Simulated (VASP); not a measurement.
# CuRhO2: X-ray absorption with a core hole, part 3 of 3

Aim: an X-ray absorption edge of CuRhO2 by the supercell core-hole method. The cell has space group R-3m. The start is a cell from a database of measured crystal structures.

VASP 6.6.1, plane waves and PAW; the level of theory is named at each step.

So far. Step 3 (L2,3 edge, Wyckoff site Cu a, full hole): The smoothed xx curve reaches a tenth of its top at about 923 eV.

The database entry behind the starting cell differs from later determinations by our own check (c about 0.4 % long), so it need not match the best structure at ambient conditions.

**4. L2,3 edge, Wyckoff site Cu a, no hole**

This step: supercell core-hole method, LDA, no hole, spin-polarised from a ferromagnetic start; plane waves and PAW (Cu, Rh_pv, Cu, O) (VASP 6.6.1).

With CLZ = 0 the final states feel no hole, which shows what the hole does. NBANDS covers the range above the edge.

File INCAR:

```
SYSTEM = CuRhO2
PREC = Accurate
ENCUT = 400
EDIFF = 1E-06
NELM = 100
ISMEAR = 0
SIGMA = 0.05
LREAL = .FALSE.
ALGO = Normal
GGA = CA
NBANDS = 184
ISPIN = 2
MAGMOM = 1 0 0 0 0 1 1 1 0 0 0 0 0 0 0 0
LASPH = .TRUE.
LMAXMIX = 4
LWAVE = .FALSE.
LCHARG = .FALSE.
KPAR = 4
ICORELEVEL = 2
CLNT = 1
CLN = 2
CLL = 1
CLZ = 0
CH_LSPEC = .TRUE.
CH_NEDOS = 1500
CH_SIGMA = 0.5
```

File POSCAR:

```
CuRhO2
1.0
   -6.1500000000      0.0000000000      0.0000000000
    3.0750000000     -5.3260562334      0.0000000000
   -3.0750000000     -1.7753520778      5.7216666667
Cu Rh Cu O
1 4 3 8
Direct
    0.5000000000      0.5000000000      0.0000000000
    0.5000000000      0.0000000000      0.5000000000
    0.5000000000      0.5000000000      0.5000000000
    0.0000000000      0.0000000000      0.5000000000
    0.0000000000      0.5000000000      0.5000000000
    0.5000000000      0.0000000000      0.0000000000
    0.0000000000      0.5000000000      0.0000000000
    0.0000000000      0.0000000000      0.0000000000
    0.7220000000      0.6110000000      0.6670000000
    0.7220000000      0.1110000000      0.6670000000
    0.2220000000      0.6110000000      0.6670000000
    0.2220000000      0.1110000000      0.6670000000
    0.2780000000      0.3890000000      0.3330000000
    0.2780000000      0.8890000000      0.3330000000
    0.7780000000      0.3890000000      0.3330000000
    0.7780000000      0.8890000000      0.3330000000
```

File KPOINTS:

```
Automatic mesh
0
Gamma
4 3 3
0 0 0
```

Potentials, in the order of the species: Cu, Rh_pv, Cu and O (PBE family, release 64).

Started as:

```console
$ mpirun -np 8 vasp_std
```

Output:

```text
[banner, memory and clock lines left out]
running    8 mpi-ranks, on    1 nodes
 distrk:  each k-point on    2 cores,    4 groups
 distr:  one band on    1 cores,    2 groups

 POSCAR found type information on POSCAR CuRhCuO
 POSCAR found :  4 types and      16 ions
 [... a notice as in an earlier step ...]

 [... a notice as in an earlier step ...]

 LDA part: xc-table for (Slater(with rela. corr.)+CA(PZ))
 , standard interpolation
 [... a notice as in an earlier step ...]

 POSCAR, INCAR and KPOINTS ok, starting setup
 FFT: planning ... GRIDC
 FFT: planning ... GRID_SOFT
 FFT: planning ... GRID
 WAVECAR not read
 entering main loop
       N       E                     dE             d eps       ncg     rms          rms(c)
DAV:   1     0.175800013321E+04    0.17580E+04   -0.48671E+04 16232   0.923E+02
DAV:   2     0.115692960436E+03   -0.16423E+04   -0.14338E+04 14168   0.304E+02
DAV:   3    -0.114488989652E+03   -0.23018E+03   -0.19942E+03 15016   0.113E+02
DAV:   4    -0.126451602808E+03   -0.11963E+02   -0.11705E+02 17216   0.290E+01
DAV:   5    -0.126661563853E+03   -0.20996E+00   -0.20978E+00 16768   0.423E+00    0.605E+01
DAV:   6    -0.122313210682E+03    0.43484E+01   -0.37490E+01 20248   0.728E+01    0.290E+01
DAV:   7    -0.110237948746E+03    0.12075E+02   -0.22236E+01 19208   0.715E+01    0.186E+01
DAV:   8    -0.110132464653E+03    0.10548E+00   -0.20724E+00 21144   0.746E+00    0.867E+00
DAV:   9    -0.110060150526E+03    0.72314E-01   -0.28917E-01 20024   0.400E+00    0.222E+00
DAV:  10    -0.110004437462E+03    0.55713E-01   -0.13988E-01 19648   0.517E+00    0.782E-01
DAV:  11    -0.109998025026E+03    0.64124E-02   -0.21995E-02 21640   0.160E+00    0.259E-01
DAV:  12    -0.109997850828E+03    0.17420E-03   -0.31366E-03 17336   0.164E-01    0.107E-01
DAV:  13    -0.109997777006E+03    0.73822E-04   -0.43115E-04 19208   0.236E-01    0.663E-02
DAV:  14    -0.109997721884E+03    0.55122E-04   -0.89531E-05 19888   0.140E-01    0.170E-02
DAV:  15    -0.109997720116E+03    0.17683E-05   -0.16904E-05 20384   0.439E-02    0.116E-02
DAV:  16    -0.109997718149E+03    0.19665E-05   -0.38310E-06 15928   0.299E-02    0.258E-03
DAV:  17    -0.109997718241E+03   -0.91157E-07   -0.72170E-07  9424   0.642E-03
   1 F= -.10999772E+03 E0= -.10999772E+03  d E =-.390073E-21  mag=     0.0001
 Starting Core_Hole_Spec
 Ending Core_Hole_Spec
```

Wall time 96 s (8 MPI ranks of AMD EPYC 9R45, shared host); peak memory 3.2 GiB.

From OUTCAR (step 4):

```text
 Found     19 irreducible k-points:

   NELECT =     152.0000    total number of electrons

 the core state eigenenergies are
   1-  1s  -8842.3156  2s  -1054.5167  2p   -908.9892  3s   -106.0761  3p    -63.4458

   2-  1s -23025.1525  2s  -3330.3698  2p  -2983.4498  3s   -587.5974  3p   -473.5926
       3d   -291.4507  4s    -72.9311
   3-  1s -23025.1525  2s  -3330.3697  2p  -2983.4498  3s   -587.5973  3p   -473.5926
       3d   -291.4507  4s    -72.9311
   4-  1s -23025.1525  2s  -3330.3697  2p  -2983.4498  3s   -587.5973  3p   -473.5926
       3d   -291.4507  4s    -72.9311
   5-  1s -23025.1525  2s  -3330.3697  2p  -2983.4498  3s   -587.5973  3p   -473.5926
       3d   -291.4507  4s    -72.9311
   6-  1s  -8842.3155  2s  -1054.5166  2p   -908.9891  3s   -106.0761  3p    -63.4458

   7-  1s  -8842.3155  2s  -1054.5166  2p   -908.9891  3s   -106.0761  3p    -63.4458

   8-  1s  -8842.3155  2s  -1054.5166  2p   -908.9891  3s   -106.0761  3p    -63.4458

   9-  1s   -501.7340
  10-  1s   -501.7340
  11-  1s   -501.7340
  12-  1s   -501.7340
  13-  1s   -501.7340
  14-  1s   -501.7340
  15-  1s   -501.7340
  16-  1s   -501.7340

 E-fermi :   6.1697

 spin component 1
 k-point     1 :       0.0000    0.0000    0.0000
  band No.  band energies     occupation
    ...
     72       4.9254      1.00000
     73       5.1752      1.00000
     74       5.5174      1.00000
     75       5.5174      1.00000
     76       5.5174      1.00000
     77       7.5325      0.00000
     78       7.6310      0.00000
     79       7.6310      0.00000
     80       7.6310      0.00000
     81       8.3986      0.00000
    ...

 k-point     2 :       0.2500    0.0000   -0.0000
  band No.  band energies     occupation
    ...
     72       5.1344      1.00000
     73       5.2231      1.00000
     74       5.4053      1.00000
     75       5.5339      1.00000
     76       5.5339      1.00000
     77       6.8179      0.00000
     78       7.3300      0.00000
     79       7.3300      0.00000
     80       7.7988      0.00000
     81       8.3778      0.00000
    ...

 k-point     3 :       0.5000    0.0000   -0.0000
  band No.  band energies     occupation
    ...
     72       5.3468      1.00000
     73       5.4709      1.00000
     74       5.4709      1.00000
     75       5.5565      1.00000
     76       5.5565      1.00000
     77       7.3407      0.00000
     78       7.3407      0.00000
     79       7.4730      0.00000
     80       7.4730      0.00000
     81       7.8393      0.00000
    ...

 k-point     4 :       0.0000    0.3333    0.0000
  band No.  band energies     occupation
    ...
     72       5.0805      1.00000
     73       5.3253      1.00000
     74       5.4389      1.00000
     75       5.5397      1.00000
     76       5.5397      1.00000
     77       6.4971      0.00000
     78       7.4012      0.00000
     79       7.4012      0.00000
     80       7.5119      0.00000
     81       8.2513      0.00000
    ...

  Total       -9.8427058     -9.8427058    -22.9675081      0.0000000      0.0000000      0.0000000
  in kB      -84.1437125    -84.1437125   -196.3455419      0.0000000      0.0000000      0.0000000
  external PRESSURE =    -121.5443223 kB  Pullay stress =       0.0000000 kB

 POSITION                                       TOTAL-FORCE (eV/Angst)
 -----------------------------------------------------------------------------------
     -1.53750     -2.66303      0.00000        -0.000000     -0.000000     -0.000000
     -4.61250     -0.88768      2.86083        -0.000000      0.000000     -0.000000
     -3.07500     -3.55070      2.86083        -0.000000     -0.000000     -0.000000
     -1.53750     -0.88768      2.86083        -0.000000      0.000000     -0.000000
      0.00000     -3.55070      2.86083        -0.000000      0.000000     -0.000000
     -3.07500      0.00000      0.00000        -0.000000     -0.000000     -0.000000
      1.53750     -2.66303      0.00000        -0.000000     -0.000000     -0.000000
      0.00000      0.00000      0.00000        -0.000000      0.000000     -0.000000
     -4.61250     -4.43838      3.81635         0.000000     -0.000000      1.200016
     -6.15000     -1.77535      3.81635        -0.000003     -0.000002      1.199971
     -1.53750     -4.43838      3.81635         0.000000      0.000004      1.199971
     -3.07500     -1.77535      3.81635         0.000003     -0.000002      1.199971
     -1.53750     -2.66303      1.90532        -0.000000      0.000000     -1.200016
      0.00000     -5.32606      1.90532         0.000003      0.000002     -1.199971
     -4.61250     -2.66303      1.90532        -0.000000     -0.000004     -1.199971
     -3.07500     -5.32606      1.90532        -0.000003      0.000002     -1.199971
 -----------------------------------------------------------------------------------
    total drift:                                0.000000     -0.000000      0.000000

  FREE ENERGIE OF THE ION-ELECTRON SYSTEM (eV)
  ---------------------------------------------------
  free  energy   TOTEN  =      -109.9977182406 eV

  energy  without entropy=     -109.9977182406  energy(sigma->0) =     -109.99771824

[... 9 parts as in an earlier step ...]

[... 5 further parts left out ...]
```

Numbers from this step:

```
free energy (TOTEN) : -109.9977 eV
Fermi energy        : 6.170 eV
```

Smoothed further by a Gaussian, to a width of roughly 1 to 1.2 eV in all; heights scale with one over the cell volume; the energy axis is the program's own, and the fall at its high end is where NBANDS ends. The imaginary dielectric function times 10^5 by photon energy; read off at these points:

```csv
photon energy (eV),xx,zz
921.0,0,0
922.0,0.0167,0.0434
923.0,1.86,4.75
924.0,15.6,36.5
924.6,22.2,49.2
924.7,22.3,49.0
925.0,21.4,45.7
926.0,19.3,38.1
927.0,6.47,8.03
928.0,8.71,1.65
929.0,16.1,2.66
930.0,10.3,1.87
931.0,7.25,2.53
932.0,10.0,4.13
932.2,10.1,4.44
933.0,9.61,5.83
934.0,9.30,9.03
935.0,7.84,6.87
936.0,5.90,4.97
937.0,5.89,4.98
938.0,6.98,8.10
939.0,4.75,4.95
940.0,5.89,5.83
941.0,10.4,10.7
942.0,12.5,9.77
943.0,17.4,12.8
943.4,18.2,12.8
944.0,15.2,9.68
945.0,11.5,7.42
946.0,11.5,5.79
947.0,9.32,7.16
948.0,14.3,17.0
948.7,16.1,20.0
949.0,15.9,19.0
950.0,13.6,12.0
951.0,12.7,14.4
952.0,8.80,13.3
953.0,6.70,11.7
954.0,6.06,10.6
955.0,6.04,8.92
956.0,5.21,6.80
957.0,1.95,2.83
958.0,0.0803,0.124
959.0,1.3e-4,2.0e-4
```

The smoothed xx curve reaches a tenth of its top at about 923 eV.

**5. Summary**

This step: supercell core-hole method, LDA; plane waves and PAW (VASP 6.6.1).

This step runs nothing: it gathers the runs above.

Core-hole runs:

```csv
site,hole,cost (core minutes)
Cu a,full hole,13.33
Cu a,no hole,12.8
```

**6. Outcome**

```json
{
 "L2,3 edge of Cu a, full hole": "xx reaches a tenth of its top at 922.73 eV on the program's axis; share within the next 5 eV of the next 20 eV: 19 %",
 "L2,3 edge of Cu a, no hole": "xx reaches a tenth of its top at 923.05 eV on the program's axis; share within the next 5 eV of the next 20 eV: 33 %"
}
```

What this shows: The Cu L2,3 edge, for light polarised along x, reaches a tenth of its top at 922.73 eV on the program's axis. That mark passes over any weaker pre-edge, and only dipole transitions enter. In the charged run (full hole) weight just under or at the onset may be a state bound to the hole or the highest filled band counted as a final state; this wasn't checked, so onset and share of that run are in doubt. Share of the first 20 eV of absorption, for light polarised along x, that lies within 5 eV of each run's own onset: 33 % with no hole and 19 % with full hole. One site of the element was run (Wyckoff letter a). With 16 atoms and a 4×3×3 mesh the peak shapes still carry the imprint of the mesh, and the holes are close enough to feel one another. The fall at the high end is where NBANDS ends. The method knows neither the spin-orbit splitting of the core shell nor multiplets, so the measured edge has more structure. The other core electrons stay frozen, so neither the program's energy axis nor the change of TOTEN is an excitation energy; spectra are aligned at the onset when set beside measurement. The given cell is kept, although it stands at -12.2 GPa at LDA and ENCUT = 400 eV, which holds the mismatch of the given cell with this functional, any error of the entry itself and any basis-set error. The atoms weren't relaxed and carry forces of up to 1.2 eV/Å at LDA in the cell without a hole, so the numbers belong to the given coordinates, and a relaxation would change them. All of it rests on one ferromagnetic start, which may not be the order of the real compound. Not tabulated here, as repeats of values shown or as unfit to read for their mesh, reference level or band range: gaps (L2,3 edge, supercell without a hole); pressures of a box with vacuum or a charge (L2,3 edge); core levels (L2,3 edge).

[Lines on the potential files, build, host, timing and source positions are cut from VASP's logs without a mark.]

[Logs are printed without paths, hosts, clocks, repeated set-up lines and the standing remarks that a program may print on its own settings, such as how far it seeks lower states.]

[Hosts, paths, dates, database ids (printed as entryN), source tags and the programs' standing remarks are cut or masked in the printed files.]
